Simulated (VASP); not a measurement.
## LaFePO with LDA + U: from relaxation to properties

Aim: relax LaFePO with LDA + U, compute its properties on that cell and hold them against experiment. The steps: full relaxation (LDA + U), second relaxation, density, ELF and potential (LDA + U), band structure (LDA + U), total and projected DOS (LDA + U) and zone-centre phonons (LDA + U). The start is a computed cell from the Materials Project.

Main program and level: VASP 6.6.1; LDA, DFT+U (Fe d 4 eV), spin-polarised from a ferromagnetic start; plane waves and PAW (La, Fe, P, O).

Experimental background.

For LaFePO, tetragonal ZrCuSiAs-type (polycrystalline, solid-state reaction, 300 K), “Absence of strong magnetic fluctuations in the iron phosphide superconductors LaFePO and Sr2ScO3FeP” (2013, arxiv:1302.5057) gives, by powder XRD, Rietveld refinement: lattice constant a (a = b) 3.9646 ± 0.0002 Å [sample-to-sample standard deviation 0.0003 Å; XRD temperature not stated in passage …]; lattice constant c 8.5187 ± 0.0005 Å [sample-to-sample standard deviation 0.001 Å; XRD temperature not stated in passage …].

This is a report of a sequence of runs, with most program output left out.

### 1. Starting point

Before any relaxation, the start is as follows. The structure is tetragonal, space group P4/nmm (No. 129). Conventional cell: a = 4.069 Å, b = 4.069 Å, c = 9.085 Å, α = 90.00°, β = 90.00°, γ = 90.00°. Nearest to La lie 4 O at 2.38 Å. Nearest to Fe lie 4 P at 2.53 Å. Nearest to P lie 4 Fe at 2.53 Å. Nearest to O lie 4 La at 2.38 Å. Farther neighbours and most contacts between anions are not listed.

### 2. Full relaxation (LDA + U)

The start need not lie at this functional's minimum. ISIF = 3 frees volume, shape and positions, and EDIFFG sets the threshold on forces and stress at which the search stops. LDA, the lowest rung, knows the local density alone. A Hubbard U penalises fractional filling of the localised shell, which semilocal functionals favour.

File INCAR:

```
SYSTEM = LaFePO
PREC = Accurate
ENCUT = 520
EDIFF = 1E-06
NELM = 150
ISMEAR = 0
SIGMA = 0.05
LREAL = .FALSE.
ALGO = Normal
GGA = CA
NBANDS = 46
ISPIN = 2
MAGMOM = 0 0 3 3 0 0 0 0
LDAU = .TRUE.
LDAUTYPE = 2
LDAUL = -1 2 -1 -1
LDAUU = 0 4 0 0
LDAUJ = 0 0 0 0
LDAUPRINT = 1
LASPH = .TRUE.
LMAXMIX = 6
AMIX = 0.2
BMIX = 1E-04
AMIX_MAG = 0.8
BMIX_MAG = 1E-04
LORBIT = 11
LWAVE = .FALSE.
LCHARG = .FALSE.
KPAR = 4
IBRION = 2
NSW = 60
ISIF = 3
EDIFFG = -0.01
```

File POSCAR:

```
LaFePO
1.0
    4.0688790000      0.0000000000      0.0000000000
    0.0000000000      4.0688790000      0.0000000000
    0.0000000000      0.0000000000      9.0849810000
La Fe P O
2 2 2 2
Direct
    0.5000000000      0.0000000000      0.1351510000
    0.0000000000      0.5000000000      0.8648490000
    0.0000000000      0.0000000000      0.5000000000
    0.5000000000      0.5000000000      0.5000000000
    0.5000000000      0.0000000000      0.6657530000
    0.0000000000      0.5000000000      0.3342470000
    0.0000000000      0.0000000000      0.0000000000
    0.5000000000      0.5000000000      0.0000000000
```

File KPOINTS:

```
Automatic mesh
0
Gamma
6 6 3
0 0 0
```

The projector-augmented-wave data sets are La, Fe, P and O (LDA family, release 64).

Started as:

```console
> mpirun -np 4 vasp_std
```

Elapsed: 12 min, on 4 MPI ranks of Intel Xeon Platinum 8488C (Sapphire Rapids), shared host; peak memory 1.6 GiB; 48 min of CPU time.

The magnetic state follows from one typed start and may not be the lowest. The k-mesh is coarse for a metal. After so large a change of volume the plane waves of the start cell no longer fit, so the final stress carries a basis-set error. The run keeps the 16 symmetry operations of its start, so it cannot find a distortion of lower symmetry.

The steps of the relaxation:

| step | energy less that of the first step (eV) | largest force (eV/Å) | pressure (GPa) | volume (Å³) |
| --- | --- | --- | --- | --- |
| 1 | 0.0000 | 0.7952 | -9.05 | 150.41 |
| 2 | -0.1982 | 2.7387 | 8.41 | 128.45 |
| 3 | -0.4362 | 1.2643 | -0.34 | 137.16 |
| 4 | -0.5433 | 0.4095 | 0.01 | 134.54 |
| 5 | -0.5572 | 0.1933 | 0.19 | 133.20 |
| 6 | -0.5572 | 0.1971 | 0.19 | 133.27 |
| 7 | -0.5607 | 0.1150 | -0.06 | 133.64 |
| 8 | -0.5619 | 0.0380 | -0.26 | 133.98 |
| 9 | -0.5618 | 0.0794 | 0.28 | 133.44 |
| 10 | -0.5622 | 0.0272 | -0.05 | 133.72 |
| 11 | -0.5622 | 0.0316 | 0.03 | 133.69 |
| 12 | -0.5622 | 0.0282 | 0.07 | 133.70 |
| 13 | -0.5622 | 0.0251 | 0.04 | 133.72 |
| 14 | -0.5622 | 0.0102 | -0.11 | 133.80 |
| 15 | -0.5622 | 0.0094 | -0.05 | 133.76 |

| conventional cell, symmetrised | before | after | change |
| --- | --- | --- | --- |
| a (Å) | 4.069 | 3.904 | -4.1 % |
| b (Å) | 4.069 | 3.904 | -4.1 % |
| c (Å) | 9.085 | 8.777 | -3.4 % |
| volume (Å³/atom) | 18.80 | 16.72 | -11.1 % |

The atoms that moved most (Å, as changes of fractional coordinates times the final cell):

| atom | dx | dy | dz | length |
| --- | --- | --- | --- | --- |
| P6 | 0.000 | 0.000 | 0.073 | 0.073 |
| P5 | 0.000 | 0.000 | -0.073 | 0.073 |
| La1 | 0.000 | 0.000 | 0.068 | 0.068 |
| La2 | 0.000 | 0.000 | -0.068 | 0.068 |

The relaxed structure:

```cif
data_structure
_symmetry_space_group_name_H-M 'P 1'
_symmetry_Int_Tables_number 1
_cell_length_a 3.9038
_cell_length_b 3.9038
_cell_length_c 8.7771
_cell_angle_alpha 90.000
_cell_angle_beta 90.000
_cell_angle_gamma 90.000
_cell_volume 133.76
loop_
_atom_site_label
_atom_site_type_symbol
_atom_site_fract_x
_atom_site_fract_y
_atom_site_fract_z
_atom_site_occupancy
La1 La 0.50000 0.00000 0.14295 1
La2 La 0.00000 0.50000 0.85705 1
Fe3 Fe 0.00000 0.00000 0.50000 1
Fe4 Fe 0.50000 0.50000 0.50000 1
P5 P 0.50000 0.00000 0.65741 1
P6 P 0.00000 0.50000 0.34259 1
O7 O 0.00000 0.00000 0.00000 1
O8 O 0.50000 0.50000 0.00000 1
```

Numbers from this step:

```
electrons                                         : 60
bands                                             : 46
irreducible k-points                              : 20
symmetry operations                               : 16
free energy (TOTEN)                               : -61.7276 eV
energy at zero smearing                           : -61.7243 eV
Fermi energy                                      : 7.259 eV
pressure                                          : -0.05236 GPa
moment of the cell, from the last line of the log : 7.061 μB
metallic                                          : yes
SCF cycles over all ionic steps                   : 162
```

Spin moment in the PAW sphere by atom:

| atom | spin moment in the PAW sphere (μB) |
| --- | --- |
| La1 | 0.03 |
| La2 | 0.03 |
| Fe3 | 3.31 |
| Fe4 | 3.31 |
| P5 | 0.05 |
| P6 | 0.05 |
| O7 | 0.01 |
| O8 | 0.01 |

It ends with a largest force of 0.009 eV/Å and a pressure of -0.05 GPa.

### 3. Second relaxation

The basis stayed that of the start cell while the cell moved. A rerun from the cell reached resets it; the error of the finite cutoff stays.

INCAR is that of step 2.

File POSCAR:

```
LaFePO
1.0
    3.9038138646      0.0000000000      0.0000000000
    0.0000000000      3.9038138646      0.0000000000
    0.0000000000      0.0000000000      8.7771153386
La Fe P O
2 2 2 2
Direct
    0.5000000000      0.0000000000      0.1429542190
    0.0000000000      0.5000000000      0.8570457810
    0.0000000000      0.0000000000      0.5000000000
    0.5000000000      0.5000000000      0.5000000000
    0.5000000000      0.0000000000      0.6574091760
    0.0000000000      0.5000000000      0.3425908240
    0.0000000000      0.0000000000      0.0000000000
    0.5000000000      0.5000000000      0.0000000000
```

KPOINTS is that of step 2.

Started as:

```console
> mpirun -np 4 vasp_std
```

It took 4.9 min on 4 MPI ranks; peak memory 1.5 GiB.

Relaxation path:

| step | energy less that of the first step (eV) | largest force (eV/Å) | pressure (GPa) | volume (Å³) |
| --- | --- | --- | --- | --- |
| 1 | 0.0000 | 0.0295 | 0.08 | 133.76 |
| 2 | -0.0017 | 0.0153 | -0.14 | 133.92 |
| 3 | -0.0017 | 0.0139 | -0.14 | 133.92 |
| 4 | -0.0018 | 0.0061 | -0.10 | 133.86 |
| 5 | -0.0018 | 0.0071 | -0.07 | 133.81 |

| conventional cell, symmetrised | before | after | change |
| --- | --- | --- | --- |
| a (Å) | 3.904 | 3.904 | +0.0 % |
| b (Å) | 3.904 | 3.904 | +0.0 % |
| c (Å) | 8.777 | 8.780 | +0.0 % |
| volume (Å³/atom) | 16.72 | 16.73 | +0.0 % |

Final coordinates:

```xyz
8
Lattice="3.9039 0.0000 0.0000 0.0000 3.9039 0.0000 0.0000 0.0000 8.7800" Properties=species:S:1:pos:R:3 pbc="T T T"
La    1.9519    0.0000    1.2552
La    0.0000    1.9519    7.5248
Fe    0.0000    0.0000    4.3900
Fe    1.9519    1.9519    4.3900
P     1.9519    0.0000    5.7716
P     0.0000    1.9519    3.0084
O     0.0000    0.0000    0.0000
O     1.9519    1.9519    0.0000
```

This step gave:

```yaml
free_energy_toten: -61.7192 eV
energy_at_zero_smearing: -61.7159 eV
fermi_energy: 7.256 eV
pressure: -0.06500 GPa
moment_of_the_cell_from_the_last_line_of_the_log: 7.062 μB
scf_cycles_over_all_ionic_steps: 69
```

It ends with a largest force of 0.007 eV/Å and a pressure of -0.06 GPa. The volume moved by only 0.04 %, so the volume is settled.

### 4. Density, ELF and potential (LDA + U)

The relaxed cell gets a fresh self-consistent run, on a basis set for its own volume, to fix the density and to check the remaining stress.

Changes to INCAR since step 3:

```diff
@@ -27,7 +27,5 @@
 LWAVE = .FALSE.
-LCHARG = .FALSE.
-KPAR = 4
-IBRION = 2
-NSW = 60
-ISIF = 3
-EDIFFG = -0.01
+LCHARG = .TRUE.
+ISIF = 2
+LELF = .TRUE.
+LVHAR = .TRUE.
```

File POSCAR:

```
LaFePO
1.0
    3.9038627158      0.0000000000      0.0000000000
    0.0000000000      3.9038627158      0.0000000000
    0.0000000000      0.0000000000      8.7800194963
La Fe P O
2 2 2 2
Direct
    0.5000000000      0.0000000000      0.1429664448
    0.0000000000      0.5000000000      0.8570335552
    0.0000000000      0.0000000000      0.5000000000
    0.5000000000      0.5000000000      0.5000000000
    0.5000000000      0.0000000000      0.6573597739
    0.0000000000      0.5000000000      0.3426402261
    0.0000000000      0.0000000000      0.0000000000
    0.5000000000      0.5000000000      0.0000000000
```

KPOINTS is that of step 3.

Started as:

```console
> mpirun -np 4 vasp_std
```

The job ended after 3.1 min (4 MPI ranks; peak memory 0.87 GiB).

With spin, VASP writes an ELF for each channel.

This step gave:

* SCF cycles: 48
* bands: 48
* Fermi energy: 7.257 eV
* pressure: -0.1652 GPa
* moment of the cell, from the last line of the log: 7.063 μB

Valence electrons inside each PAW sphere by angular momentum. Sphere charges, by row:

| atom | s (e) | p (e) | d (e) | f (e) | tot (e) |
| --- | --- | --- | --- | --- | --- |
| La1 | 2.042 | 5.67 | 0.732 | 0.276 | 8.72 |
| La2 | 2.042 | 5.67 | 0.732 | 0.276 | 8.72 |
| Fe3 | 0.41 | 0.496 | 6.166 | 0 | 7.072 |
| Fe4 | 0.41 | 0.496 | 6.166 | 0 | 7.072 |
| P5 | 1.027 | 1.516 | 0 | 0 | 2.543 |
| P6 | 1.027 | 1.516 | 0 | 0 | 2.543 |
| O7 | 1.564 | 3.471 | 0 | 0 | 5.035 |
| O8 | 1.564 | 3.471 | 0 | 0 | 5.035 |

Spin density in the ac plane at fractional y = 0.000, with atoms of La and Fe and P and O within 0.2 Å of it.

Values in e/Å³, 24 rows by 14 columns, each cell a mean:
```
0.0 0.0 0.0 0.0 0.0 0.0 0.0 0.0 0.0 0.0 0.0 0.0 0.0 0.0
0.0 0.0 0.0 0.0 0.0 0.0 0.0 0.0 0.0 0.0 0.0 0.0 0.0 0.0
0.0 0.0 0.0 0.0 0.0 0.0 0.0 0.0 0.0 0.0 0.0 0.0 0.0 0.0
0.0 0.0 0.0 0.0 0.0 0.0 0.0 0.0 0.0 0.0 0.0 0.0 0.0 0.0
0.0 0.0 0.0 0.0 0.0 0.0 0.0 0.0 0.0 0.0 0.0 0.0 0.0 0.0
0.0 0.0 0.0 0.0 0.0 0.0 0.0 0.0 0.0 0.0 0.0 0.0 0.0 0.0
0.0 0.0 0.0 0.0 0.0 0.0 0.0 0.1 0.0 0.0 0.0 0.0 0.0 0.0
0.0 0.0 0.0 0.0 0.0 0.0 0.0 0.0 0.0 0.0 0.0 0.0 0.0 0.0
0.1 0.1 0.0 0.0 0.0 0.0 0.0 0.0 0.0 0.0 0.0 0.0 0.0 0.1
0.5 0.3 0.1 0.0 0.0 0.0 0.0 0.0 0.0 0.0 0.0 0.0 0.2 0.4
2.3 1.5 0.5 0.1 0.0 0.0 0.0 0.0 0.0 0.0 0.0 0.2 0.8 1.8
4.4 3.1 1.2 0.3 0.1 0.0 0.0 0.0 0.0 0.0 0.1 0.4 1.8 3.5
3.5 2.4 0.9 0.2 0.0 0.0 0.0 0.0 0.0 0.0 0.1 0.3 1.3 2.7
1.1 0.7 0.3 0.1 0.0 0.0 0.0 0.0 0.0 0.0 0.0 0.1 0.4 0.8
0.2 0.1 0.1 0.0 0.0 0.0 0.0 0.0 0.0 0.0 0.0 0.0 0.1 0.1
0.0 0.0 0.0 0.0 0.0 0.0 0.0 0.0 0.0 0.0 0.0 0.0 0.0 0.0
0.0 0.0 0.0 0.0 0.0 0.0 0.0 0.0 0.0 0.0 0.0 0.0 0.0 0.0
0.0 0.0 0.0 0.0 0.0 0.0 0.0 0.0 0.0 0.0 0.0 0.0 0.0 0.0
0.0 0.0 0.0 0.0 0.0 0.0 0.0 0.0 0.0 0.0 0.0 0.0 0.0 0.0
0.0 0.0 0.0 0.0 0.0 0.0 0.0 0.0 0.0 0.0 0.0 0.0 0.0 0.0
0.0 0.0 0.0 0.0 0.0 0.0 0.0 0.0 0.0 0.0 0.0 0.0 0.0 0.0
0.0 0.0 0.0 0.0 0.0 0.0 0.0 0.0 0.0 0.0 0.0 0.0 0.0 0.0
0.0 0.0 0.0 0.0 0.0 0.0 0.0 0.0 0.0 0.0 0.0 0.0 0.0 0.0
0.0 0.0 0.0 0.0 0.0 0.0 0.0 0.0 0.0 0.0 0.0 0.0 0.0 0.0
```
Columns run along a (3.9 Å), rows up along c (8.8 Å). Atoms in or near the plane, at fractional coordinates: La at (0.50, 0.14), Fe at (0.00, 0.50), P at (0.50, 0.66), O at (0.00, 0.00).

Electrostatic potential energy in the ac plane at fractional y = 0.000, with atoms of La and Fe and P and O within 0.2 Å of it. With pseudopotentials it is smooth inside the atoms' cores, unlike the true potential.

Values in eV, 24 rows by 14 columns, each cell a mean:
```
-52 -42 -10   1   2   1   0   0   0   1   2   0 -20 -46
-13  -6   1   3   3   3   3   3   3   3   3   3  -1  -8
  1   2   3   3   3   3   3   3   3   3   3   3   3   2
  2   2   3   3   3   3   3   3   3   3   3   3   2   2
  2   2   2   3   2   2   1   1   1   2   2   2   2   2
  2   2   2   2   0  -4  -8 -11  -7  -3   0   2   2   2
  3   3   2  -1  -8 -30 -54 -62 -49 -21  -5   0   2   3
  2   2   1  -3 -19 -60 -85 -90 -81 -46 -12  -1   2   2
 -2  -1  -1  -4 -18 -58 -83 -88 -79 -44 -11  -3  -1  -1
-14 -11  -7  -4  -8 -27 -48 -56 -44 -19  -6  -4  -8 -12
-27 -24 -16  -7  -3  -5  -8 -10  -7  -4  -4 -10 -19 -25
-32 -29 -21 -11  -2   1   1   1   1   0  -4 -14 -24 -30
-30 -27 -19  -9  -1   2   3   3   3   1  -3 -12 -22 -28
-20 -18 -10  -3   1   3   3   3   3   2   0  -5 -13 -19
 -6  -5  -2   1   2   3   3   3   3   2   2   0  -3  -5
  1   1   2   2   2   1   1   1   1   2   2   2   2   1
  3   3   2   1   0  -2  -3  -4  -3  -2   0   1   2   3
  3   2   1  -2  -6 -11 -17 -19 -15  -9  -4  -1   1   2
  2   1  -2  -7 -19 -41 -60 -67 -56 -33 -14  -5  -1   1
  2   0  -4 -13 -37 -75 -89 -90 -88 -63 -28 -10  -2   1
  2   1  -4 -15 -43 -82 -91 -91 -91 -71 -33 -10  -2   1
 -2  -1  -3 -10 -29 -62 -83 -86 -79 -51 -22  -7  -2  -2
-37 -25  -6  -4 -11 -26 -39 -44 -36 -20  -9  -4 -11 -30
-51 -51 -17  -1  -2  -6  -9 -10  -8  -5  -1  -3 -30 -53
```
Columns run along a (3.9 Å; values clipped at the 3rd and 97th percentile), rows up along c (8.8 Å). Atoms in or near the plane, at fractional coordinates: La at (0.50, 0.14), Fe at (0.00, 0.50), P at (0.50, 0.66), O at (0.00, 0.00).

ELF of up spins in the ac plane at fractional y = 0.000, with atoms of La and Fe and P and O within 0.2 Å of it. It is the smooth field of the valence electrons, not physical close to the nuclei.

Ten even steps from '_' (0.00) to '@' (0.89), each cell a mean:
```
##%%@@##::________..==##@@%%
%%%%##++::__________--**%%%%
++++--::______..____..::==++
..........--==++==::..__....
____..--++%%%%@@%%##++::..__
__..--**%%@@@@@@@@@@%%++::..
..::++%%@@@@%%%%%%@@@@##==::
::--**%%%%##==--++%%%%##++--
::::==##%%##==::++%%%%**--::
::::::==##%%##**##%%##--::::
____..::==########**--::..__
____..::::==++++++--::::____
____..::::::::::::::::::____
....::::............::::::..
::::::::....______....::::::
::::::..____________....::::
::....____..::::::..____....
..____..--**%%%%##**--..__..
____..==%%@@@@@@@@@@##--____
____::**@@@@##++##@@@@++..__
--::::++@@%%**==##@@%%==..::
##**----##@@@@%%@@@@**--==##
%%%%##--==##@@@@@@**--==%%%%
==##%%**::::==++==::--##%%**
```
Columns run along a (3.9 Å), rows up along c (8.8 Å). Atoms in or near the plane, at fractional coordinates: La at (0.50, 0.14), Fe at (0.00, 0.50), P at (0.50, 0.66), O at (0.00, 0.00).

In this run the pressure is -0.17 GPa, small enough to go on.

(Part 1 of 2 ends here.)

[Lines on the potential files, build, host, timing and source positions are cut from VASP's logs without a mark.]

[Logs are printed without paths, hosts, clocks, repeated set-up lines and the standing remarks that a program may print on its own settings, such as how far it seeks lower states.]

[Hosts, paths, dates, database ids (printed as entryN), source tags and the programs' standing remarks are cut or masked in the printed files.]

[A measured line is paired with the nearest computed mode of its activity, which favours agreement.]

[In band tables of VASP the shares of atoms and orbitals are scaled to a sum of 1 inside the atoms' spheres.]
